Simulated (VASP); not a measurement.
## TbO2: the band gap up a ladder of functionals

Aim: the band gap of TbO2 at many levels of theory on one cell, with the cost of each. The levels: LDA, PBEsol, r2SCAN, TB-mBJ, AM05, BLYP, HSE06, r2SCANh, B3LYP and r2SCAN0. LASPH is on for some levels and off for others; the table marks which. The start is a cell from a database of measured crystal structures.

Method: PBEsol, DFT+U (Tb f 6 eV), spin-polarised from a ferromagnetic start (one magnetic atom a cell); plane waves and PAW (Tb, O), in the first sound run; inputs show where later runs differ, in VASP 6.6.1.

### 1. The structure

The structure is cubic, space group Fm-3m (No. 225). Conventional cell: a = 5.220 Å, b = 5.220 Å, c = 5.220 Å, α = 90.00°, β = 90.00°, γ = 90.00°. Tb has 8 O at 2.26 Å nearest. O has 4 Tb at 2.26 Å nearest. Farther neighbours and most contacts between anions are not listed.

Coordinates:

```cif
data_structure
_symmetry_space_group_name_H-M 'P 1'
_symmetry_Int_Tables_number 1
_cell_length_a 3.6911
_cell_length_b 3.6911
_cell_length_c 3.6911
_cell_angle_alpha 60.000
_cell_angle_beta 60.000
_cell_angle_gamma 60.000
_cell_volume 35.56
loop_
_atom_site_label
_atom_site_type_symbol
_atom_site_fract_x
_atom_site_fract_y
_atom_site_fract_z
_atom_site_occupancy
Tb1 Tb 0.00000 0.00000 0.00000 1
O2 O 0.25000 0.25000 0.25000 1
O3 O 0.75000 0.75000 0.75000 1
```

### 2. Magnetic order: ferromagnetic

The properties of a magnet depend on its order, so a few collinear patterns are compared first on the cell as listed, beginning with all moments parallel. PBEsol restores the gradient expansion of exchange and is tuned for the cells of solids. A Hubbard U penalises fractional filling of the localised shell, which semilocal functionals favour.

File INCAR:

```
SYSTEM = TbO2
PREC = Accurate
ENCUT = 520
EDIFF = 1E-06
NELM = 150
ISMEAR = -1
SIGMA = 0.05
LREAL = .FALSE.
ALGO = Normal
GGA = PS
NBANDS = 27
ISPIN = 2
MAGMOM = 6 0 0
LDAU = .TRUE.
LDAUTYPE = 2
LDAUL = 3 -1
LDAUU = 6 0
LDAUJ = 0 0
LDAUPRINT = 1
LASPH = .TRUE.
LMAXMIX = 6
AMIX = 0.2
BMIX = 1E-04
AMIX_MAG = 0.8
BMIX_MAG = 1E-04
LORBIT = 11
LWAVE = .FALSE.
LCHARG = .FALSE.
KPAR = 8
ISIF = 2
```

File POSCAR:

```
TbO2
1.0
    0.0000000000      2.6100000000      2.6100000000
    2.6100000000      0.0000000000      2.6100000000
    2.6100000000      2.6100000000      0.0000000000
Tb O
1 2
Direct
    0.0000000000      0.0000000000      0.0000000000
    0.2500000000      0.2500000000      0.2500000000
    0.7500000000      0.7500000000      0.7500000000
```

File KPOINTS:

```
Automatic mesh
0
Gamma
7 7 7
0 0 0
```

Potentials, in the order of the species: Tb and O (PBE family, release 64).

Run with:

```sh
$ mpirun -np 8 vasp_std
```

Numbers of over 12 decimals in the logs are rounded to 6 here.

The program printed:

```text
[banner, memory and clock lines left out]
running    8 mpi-ranks, on    1 nodes
 distrk:  each k-point on    1 cores,    8 groups
 distr:  one band on    1 cores,    1 groups

 POSCAR found type information on POSCAR TbO
 POSCAR found :  2 types and       3 ions
|                                                                             |
|           W    W    AA    RRRRR   N    N  II  N    N   GGGG   !!!           |
|           W    W   A  A   R    R  NN   N  II  NN   N  G    G  !!!           |
|           W    W  A    A  R    R  N N  N  II  N N  N  G       !!!           |
|           W WW W  AAAAAA  RRRRR   N  N N  II  N  N N  G  GGG   !            |
|           WW  WW  A    A  R   R   N   NN  II  N   NN  G    G                |
|           W    W  A    A  R    R  N    N  II  N    N   GGGG   !!!           |
|                                                                             |
|     For optimal performance we recommend to set                             |
|       NCORE = 2 up to number-of-cores-per-socket                            |
|     NCORE specifies how many cores store one orbital (NPAR=cpu/NCORE).      |
|     This setting can greatly improve the performance of VASP for DFT.       |
|     The default, NCORE=1 might be grossly inefficient on modern             |
|     multi-core architectures or massively parallel machines. Do your        |
|     Unfortunately you need to use the default for GW and RPA                |
|     calculations (for HF NCORE is supported but not extensively tested      |
|     yet).                                                                   |
|                                                                             |

|                                                                             |
|               ----> ADVICE to this user running VASP <----                  |
|                                                                             |
|     You enforced a specific xc type in the INCAR file but a different       |
|     [... a line on the potential file left out ...]
|     I HOPE YOU KNOW WHAT YOU ARE DOING!                                     |
|                                                                             |

 LDA part: xc-table for (Slater+PW92), standard interpolation
 POSCAR, INCAR and KPOINTS ok, starting setup
 FFT: planning ... GRIDC
 FFT: planning ... GRID_SOFT
 FFT: planning ... GRID
 WAVECAR not read
 entering main loop
       N       E                     dE             d eps       ncg     rms          rms(c)
DAV:   1     0.214696719505E+03    0.21470E+03   -0.12506E+04  3132   0.578E+03
DAV:   2     0.297507405780E+00   -0.21440E+03   -0.16881E+03  2861   0.548E+02
DAV:   3    -0.284400606194E+02   -0.28738E+02   -0.27877E+02  2970   0.149E+02
DAV:   4    -0.314485056258E+02   -0.30084E+01   -0.29914E+01  4190   0.340E+01
DAV:   5    -0.316757398259E+02   -0.22723E+00   -0.22698E+00  3808   0.978E+00    0.586E+01
DAV:   6    -0.281515761924E+02    0.35242E+01   -0.15474E+01  2999   0.157E+02    0.115E+02
DAV:   7    -0.282939948009E+02   -0.14242E+00   -0.35241E+00  3216   0.149E+01    0.137E+02
DAV:   8    -0.280052883038E+02    0.28871E+00   -0.22500E+00  3404   0.523E+01    0.209E+02
DAV:   9    -0.279732773874E+02    0.32011E-01   -0.50630E-01  3824   0.108E+01    0.217E+02
DAV:  10    -0.292286429926E+02   -0.12554E+01   -0.54266E+00  2649   0.107E+02    0.165E+02
DAV:  11    -0.383278318178E+02   -0.90992E+01   -0.19396E+01  2901   0.290E+02    0.174E+02
DAV:  12    -0.385369577438E+02   -0.20913E+00   -0.44956E+00  3737   0.150E+01    0.162E+02
DAV:  13    -0.369238615092E+02    0.16131E+01   -0.57158E-01  2998   0.216E+01    0.129E+02
DAV:  14    -0.315956311047E+02    0.53282E+01   -0.50206E+00  2572   0.894E+01    0.697E+01
DAV:  15    -0.283397995327E+02    0.32558E+01   -0.65236E+00  3172   0.183E+02    0.681E+01
DAV:  16    -0.285135172717E+02   -0.17372E+00   -0.14378E+00  2532   0.695E+00    0.706E+01
DAV:  17    -0.282506966579E+02    0.26282E+00   -0.36667E-01  3519   0.181E+01    0.786E+01
DAV:  18    -0.283467313223E+02   -0.96035E-01   -0.82276E-02  3677   0.685E+00    0.857E+01
DAV:  19    -0.283831677896E+02   -0.36436E-01   -0.31282E-02  3306   0.337E+00    0.616E+01
DAV:  20    -0.283121595364E+02    0.71008E-01   -0.26699E-02  2874   0.479E+00    0.543E+01
DAV:  21    -0.282781430458E+02    0.34016E-01   -0.11775E-02  3901   0.219E+00    0.568E+01
DAV:  22    -0.282672123422E+02    0.10931E-01   -0.26650E-03  3677   0.644E-01    0.654E+01
DAV:  23    -0.280876484562E+02    0.17956E+00   -0.38652E-01  2644   0.172E+01    0.247E+01
DAV:  24    -0.280546319755E+02    0.33016E-01   -0.52929E-01  3415   0.159E+01    0.465E+01
DAV:  25    -0.280649018412E+02   -0.10270E-01   -0.13500E-01  3126   0.103E+01    0.386E+01
DAV:  26    -0.280733931090E+02   -0.84913E-02   -0.12609E-02  3730   0.177E+00    0.197E+01
DAV:  27    -0.280680247699E+02    0.53683E-02   -0.10595E-02  3212   0.203E+00    0.182E+01
DAV:  28    -0.280704035410E+02   -0.23788E-02   -0.15798E-03  3902   0.799E-01    0.143E+01
DAV:  29    -0.280732999730E+02   -0.28964E-02   -0.95482E-04  3273   0.786E-01    0.832E+00
DAV:  30    -0.280725414468E+02    0.75853E-03   -0.21019E-02  3559   0.142E+00    0.153E+00
[...]
DAV:  45    -0.280754429436E+02   -0.19649E-03   -0.18508E-03  3459   0.111E+00    0.573E-01
DAV:  46    -0.280757468668E+02   -0.30392E-03   -0.56217E-03  3024   0.205E+00    0.963E-01
DAV:  47    -0.280758804287E+02   -0.13356E-03   -0.15966E-03  4033   0.781E-01    0.516E-01
DAV:  48    -0.280758892104E+02   -0.87817E-05   -0.18883E-04  4232   0.236E-01    0.525E-01
DAV:  49    -0.280759052175E+02   -0.16007E-04   -0.30446E-05  3459   0.478E-02    0.590E-01
DAV:  50    -0.280760340127E+02   -0.12880E-03   -0.65027E-04  3149   0.426E-01    0.546E-01
DAV:  51    -0.280760221821E+02    0.11831E-04   -0.82563E-04  3004   0.825E-01    0.989E-01
DAV:  52    -0.280760257821E+02   -0.36000E-05   -0.10314E-04  3879   0.128E-01    0.134E-01
DAV:  53    -0.280760240491E+02    0.17330E-05   -0.80730E-05  3037   0.254E-01    0.289E-01
DAV:  54    -0.280760221279E+02    0.19212E-05   -0.27442E-05  3796   0.777E-02    0.206E-01
DAV:  55    -0.280760210789E+02    0.10490E-05   -0.31938E-06  1302   0.390E-02    0.279E-01
DAV:  56    -0.280760215355E+02   -0.45658E-06   -0.55145E-06  2253   0.768E-02
   1 F= -.28076022E+02 E0= -.28072696E+02  d E =-.665042E-02  mag=     6.9439
```

The job ended after 38 s (8 MPI ranks of Intel Xeon Platinum 8488C (Sapphire Rapids), shared host; peak memory 1.8 GiB; 4.9 min of CPU time).

The logs omit lines about the potential files and the build; timing stands in the text.

From OUTCAR (step 2):

```text
ion  position               nearest neighbor table
   1  0.000  0.000  0.000-   2 2.26   3 2.26   3 2.26   3 2.26   3 2.26   2 2.26   2 2.26   2 2.26

  LATTYP: Found a face centered cubic cell.
 ALAT       =     5.2200000000

 Subroutine GETGRP returns: Found 48 space group operations
 (whereof 48 operations were pure point group operations)

The static configuration has the point symmetry O_h .

 Found     20 irreducible k-points:

   k-points           NKPTS =     20   k-points in BZ     NKDIM =     20   number of bands    NBANDS=     27

   dimension x,y,z NGX =    28 NGY =   28 NGZ =   28
   dimension x,y,z NGXF=    56 NGYF=   56 NGZF=   56

   ENCUT  =  520.0 eV  38.22 Ry    6.18 a.u.   6.86  6.86  6.86*2*pi/ulx,y,z

   NELECT =      31.0000    total number of electrons

 k-points in reciprocal lattice and weights: Automatic mesh
   0.00000000  0.00000000  0.00000000       0.003
   0.14285714  0.00000000  0.00000000       0.023
   0.28571429  0.00000000  0.00000000       0.023
   0.42857143  0.00000000  0.00000000       0.023
   0.14285714  0.14285714  0.00000000       0.017
   0.28571429  0.14285714  0.00000000       0.070
   0.42857143  0.14285714  0.00000000       0.070
  -0.42857143  0.14285714  0.00000000       0.070
  -0.28571429  0.14285714  0.00000000       0.070
[...]
-0.42857143  0.42857143  0.14285714       0.070
  -0.28571429  0.42857143  0.14285714       0.070

atom =   1  type =  1  l = 3

 onsite density matrix

spin component  1

  1.0003  0.0000  0.0008  0.0000  0.0000 -0.0000  0.0000
  0.0000  1.0161  0.0000  0.0000  0.0000  0.0000 -0.0000
  0.0008  0.0000  0.9999 -0.0000  0.0000  0.0000 -0.0000
  0.0000  0.0000 -0.0000  1.0010 -0.0000  0.0000 -0.0000
  0.0000  0.0000  0.0000 -0.0000  0.9999  0.0000 -0.0008
 -0.0000  0.0000  0.0000  0.0000  0.0000  0.9992 -0.0000
  0.0000 -0.0000 -0.0000 -0.0000 -0.0008 -0.0000  1.0003

spin component  2

  0.0399  0.0000  0.0144 -0.0000  0.0000 -0.0000  0.0000
  0.0000  0.3701  0.0000  0.0000  0.0000 -0.0000 -0.0000
  0.0144  0.0000  0.0324 -0.0000 -0.0000  0.0000 -0.0000
 -0.0000  0.0000 -0.0000  0.0510  0.0000 -0.0000  0.0000
  0.0000  0.0000 -0.0000  0.0000  0.0324  0.0000 -0.0144
 -0.0000 -0.0000  0.0000 -0.0000  0.0000  0.0213 -0.0000
  0.0000 -0.0000 -0.0000  0.0000 -0.0144 -0.0000  0.0399

 occupancies and eigenvectors

  o =  0.0213  v =  0.0000  0.0000  0.0000  0.0000  0.0000  0.0000  0.0000 -0.6124  0.0000  0.7906  0.0000  0.0007 -0.0003  0.0005      0.0000  0.0000  0.0000  0.0000  0.0000  0.0000  0.0000  0.0000  0.0000  0.0000  0.0000  0.0000  0.0000  0.0000
  o =  0.0213  v =  0.0000  0.0000  0.0000  0.0000  0.0000  0.0000  0.0000 -0.0005  0.0000  0.0007  0.0000 -0.7906 -0.0011 -0.6124      0.0000  0.0000  0.0000  0.0000  0.0000  0.0000  0.0000  0.0000  0.0000  0.0000  0.0000  0.0000  0.0000  0.0000
  o =  0.0213  v =  0.0000  0.0000  0.0000  0.0000  0.0000  0.0000  0.0000 -0.0002  0.0000  0.0002  0.0000 -0.0009  1.0000 -0.0007      0.0000  0.0000  0.0000  0.0000  0.0000  0.0000  0.0000  0.0000  0.0000  0.0000  0.0000  0.0000  0.0000  0.0000
  o =  0.0510  v =  0.0000  0.0000  0.0000  0.0000  0.0000  0.0000  0.0000 -0.7906  0.0000 -0.6124 -0.0000 -0.0000 -0.0000  0.0000      0.0000  0.0000  0.0000  0.0000  0.0000  0.0000  0.0000  0.0000  0.0000  0.0000  0.0000  0.0000  0.0000  0.0000
  o =  0.0510  v =  0.0000  0.0000  0.0000  0.0000  0.0000  0.0000  0.0000 -0.0000 -0.0000 -0.0000 -0.0001  0.6124 -0.0000 -0.7906      0.0000  0.0000  0.0000  0.0000  0.0000  0.0000  0.0000  0.0000  0.0000  0.0000  0.0000  0.0000  0.0000  0.0000
  o =  0.0510  v =  0.0000  0.0000  0.0000  0.0000  0.0000  0.0000  0.0000  0.0000 -0.0000  0.0000 -1.0000 -0.0000  0.0000  0.0000      0.0000  0.0000  0.0000  0.0000  0.0000  0.0000  0.0000  0.0000  0.0000  0.0000  0.0000  0.0000  0.0000  0.0000
  o =  0.3701  v =  0.0000  0.0000  0.0000  0.0000  0.0000  0.0000  0.0000  0.0000  1.0000 -0.0000  0.0000  0.0000 -0.0000 -0.0000      0.0000  0.0000  0.0000  0.0000  0.0000  0.0000  0.0000  0.0000  0.0000  0.0000  0.0000  0.0000  0.0000  0.0000
  o =  0.9992  v =  0.0000 -0.0000  0.0000 -0.0000 -0.0008  1.0000 -0.0006  0.0000  0.0000  0.0000  0.0000  0.0000  0.0000  0.0000      0.0000  0.0000  0.0000  0.0000  0.0000  0.0000  0.0000  0.0000  0.0000  0.0000  0.0000  0.0000  0.0000  0.0000
  o =  0.9992  v =  0.0000 -0.0000 -0.0000 -0.0000  0.7906  0.0010  0.6124  0.0000  0.0000  0.0000  0.0000  0.0000  0.0000  0.0000      0.0000  0.0000  0.0000  0.0000  0.0000  0.0000  0.0000  0.0000  0.0000  0.0000  0.0000  0.0000  0.0000  0.0000
  o =  0.9992  v = -0.6124  0.0000  0.7906  0.0000  0.0000 -0.0000  0.0000  0.0000  0.0000  0.0000  0.0000  0.0000  0.0000  0.0000      0.0000  0.0000  0.0000  0.0000  0.0000  0.0000  0.0000  0.0000  0.0000  0.0000  0.0000  0.0000  0.0000  0.0000
  o =  1.0010  v =  0.0000  0.0000 -0.0000  0.0014 -0.6124 -0.0000  0.7906  0.0000  0.0000  0.0000  0.0000  0.0000  0.0000  0.0000      0.0000  0.0000  0.0000  0.0000  0.0000  0.0000  0.0000  0.0000  0.0000  0.0000  0.0000  0.0000  0.0000  0.0000
  o =  1.0010  v = -0.7906 -0.0000 -0.6124 -0.0000 -0.0000  0.0000 -0.0000  0.0000  0.0000  0.0000  0.0000  0.0000  0.0000  0.0000      0.0000  0.0000  0.0000  0.0000  0.0000  0.0000  0.0000  0.0000  0.0000  0.0000  0.0000  0.0000  0.0000  0.0000
  o =  1.0010  v =  0.0000 -0.0000  0.0000 -1.0000 -0.0009 -0.0000  0.0011  0.0000  0.0000  0.0000  0.0000  0.0000  0.0000  0.0000      0.0000  0.0000  0.0000  0.0000  0.0000  0.0000  0.0000  0.0000  0.0000  0.0000  0.0000  0.0000  0.0000  0.0000
  o =  1.0161  v =  0.0000 -1.0000  0.0000  0.0000 -0.0000 -0.0000  0.0000  0.0000  0.0000  0.0000  0.0000  0.0000  0.0000  0.0000      0.0000  0.0000  0.0000  0.0000  0.0000  0.0000  0.0000  0.0000  0.0000  0.0000  0.0000  0.0000  0.0000  0.0000

 average (electrostatic) potential at core
       1 -43.0990       2 -70.6474       3 -70.6474

 E-fermi :   2.7421

 spin component 1
 k-point     1 :       0.0000    0.0000    0.0000
  band No.  band energies     occupation
    ...
     15      -1.8829      1.00000
     16      -1.8829      1.00000
     17       2.4514      0.99702
     18       2.4514      0.99702
     19       2.4514      0.99702
     20       7.7541      0.00000
     21       7.7541      0.00000
     22       9.0882      0.00000
     23      14.1508      0.00000
     24      14.1508      0.00000
    ...

 k-point     2 :       0.1429    0.0000    0.0000
  band No.  band energies     occupation
    ...
     15      -1.6832      1.00000
     16      -1.3264      1.00000
     17       2.0078      1.00000
     18       2.1873      0.99998
     19       2.1873      0.99998
     20       8.0551      0.00000
     21       8.0551      0.00000
     22       9.7398      0.00000
     23      13.4549      0.00000
     24      13.8652      0.00000
    ...

 k-point     3 :       0.2857    0.0000    0.0000
  band No.  band energies     occupation
    ...
     15      -1.2513      1.00000
     16      -0.1484      1.00000
     17       1.2066      1.00000
     18       1.7707      1.00000
     19       1.7707      1.00000
     20       8.4705      0.00000
     21       8.4705      0.00000
     22      10.3491      0.00000
     23      12.9519      0.00000
     24      13.3523      0.00000
    ...

 k-point     4 :       0.4286    0.0000    0.0000
  band No.  band energies     occupation
    ...
     15      -0.9550      1.00000
     16       0.6495      1.00000
     17       0.7332      1.00000
     18       1.6223      1.00000
     19       1.6223      1.00000
     20       8.5202      0.00000
     21       8.5202      0.00000
     22      10.5880      0.00000
     23      12.1210      0.00000
     24      13.0897      0.00000
    ...

 k-point     5 :       0.1429    0.1429    0.0000
  band No.  band energies     occupation
    ...
     15      -1.6063      1.00000
     16      -1.1176      1.00000
     17       1.1598      1.00000
     18       2.4905      0.99352
     19       2.4905      0.99352
     20       8.0292      0.00000
     21       8.1661      0.00000
     22       9.9755      0.00000
     23      13.5210      0.00000
     24      13.5210      0.00000
    ...

 k-point     6 :       0.2857    0.1429    0.0000
  band No.  band energies     occupation
    ...
     15      -1.2203      1.00000
     16      -0.0865      1.00000
     17       0.2736      1.00000
     18       2.1928      0.99998
     19       2.2892      0.99988
     20       8.4130      0.00000
     21       8.4165      0.00000
     22      10.6903      0.00000
     23      12.7592      0.00000
     24      13.0299      0.00000
    ...

  Total        0.8422952      0.8422952      0.8422952     -0.0000000      0.0000000     -0.0000000
  in kB       37.9510142     37.9510142     37.9510142     -0.0000000      0.0000000     -0.0000000
  external PRESSURE =      37.9510142 kB  Pullay stress =       0.0000000 kB

  energy-cutoff  :      520.00
  volume of cell :       35.56
      direct lattice vectors                 reciprocal lattice vectors
     0.000000000  2.610000000  2.610000000    -0.191570881  0.191570881  0.191570881
     2.610000000  0.000000000  2.610000000     0.191570881 -0.191570881  0.191570881
     2.610000000  2.610000000  0.000000000     0.191570881  0.191570881 -0.191570881

 POSITION                                       TOTAL-FORCE (eV/Angst)
 -----------------------------------------------------------------------------------
      0.00000      0.00000      0.00000        -0.000000     -0.000000     -0.000000
      1.30500      1.30500      1.30500        -0.000000      0.000000     -0.000000
      3.91500      3.91500      3.91500         0.000000      0.000000      0.000000
 -----------------------------------------------------------------------------------
    total drift:                               -0.000000     -0.000000      0.000000

  FREE ENERGIE OF THE ION-ELECTRON SYSTEM (eV)
  ---------------------------------------------------
  free  energy   TOTEN  =       -28.0760215355 eV

  energy  without entropy=      -28.0693711187  energy(sigma->0) =      -28.07269633

 total charge
# of ion       s       p       d       f       tot
--------------------------------------------------
    1        2.050   5.707   0.687   7.593  16.037
    2        1.565   3.466   0.000   0.000   5.031
    3        1.565   3.466   0.000   0.000   5.031
--------------------------------------------------
tot          5.180  12.640   0.687   7.593  26.100

 magnetization (x)
# of ion       s       p       d       f       tot
--------------------------------------------------
    1       -0.003  -0.052   0.030   6.426   6.401
    2        0.004   0.173   0.000   0.000   0.177
    3        0.004   0.173   0.000   0.000   0.177
--------------------------------------------------
tot          0.005   0.294   0.030   6.426   6.756

[... 6 further parts left out ...]
```

The k-mesh is coarse for a metal. DFT+U on an f shell has many metastable occupations, and no search among them was made. The PAW data sets were made with PBE, which is usual practice but a small mismatch for other functionals. At this level the cell is under a pressure of 3.8 GPa, so at these settings it is away from equilibrium.

This step gave:

| Quantity | Value |
| --- | --- |
| SCF cycles | 56 |
| electrons | 31 |
| bands | 27 |
| irreducible k-points | 20 |
| symmetry operations | 48 |
| free energy (TOTEN) | -28.08 eV |
| energy at zero smearing | -28.07 eV |
| Fermi energy | 2.742 eV |
| pressure | 3.795 GPa |
| moment of the cell, from the last line of the log | 6.944 μB |
| metallic | yes |

Spin moment in the PAW sphere by atom:

```
atom  spin moment in the PAW sphere (μB)
 Tb1                                6.40
  O2                                0.18
  O3                                0.18
```

The run ends ferromagnetic with a largest moment of 6.40 μB, and the mesh shows no gap.

[end of part 1 of 8]

[Lines on the potential files, build, host, timing and source positions are cut from VASP's logs without a mark.]

[Logs are printed without paths, hosts, clocks, repeated set-up lines and the standing remarks that a program may print on its own settings, such as how far it seeks lower states.]

[Hosts, paths, dates, database ids (printed as entryN), source tags and the programs' standing remarks are cut or masked in the printed files.]

[A measured line is paired with the nearest computed mode of its activity, which favours agreement.]

[In band tables of VASP the shares of atoms and orbitals are scaled to a sum of 1 inside the atoms' spheres.]
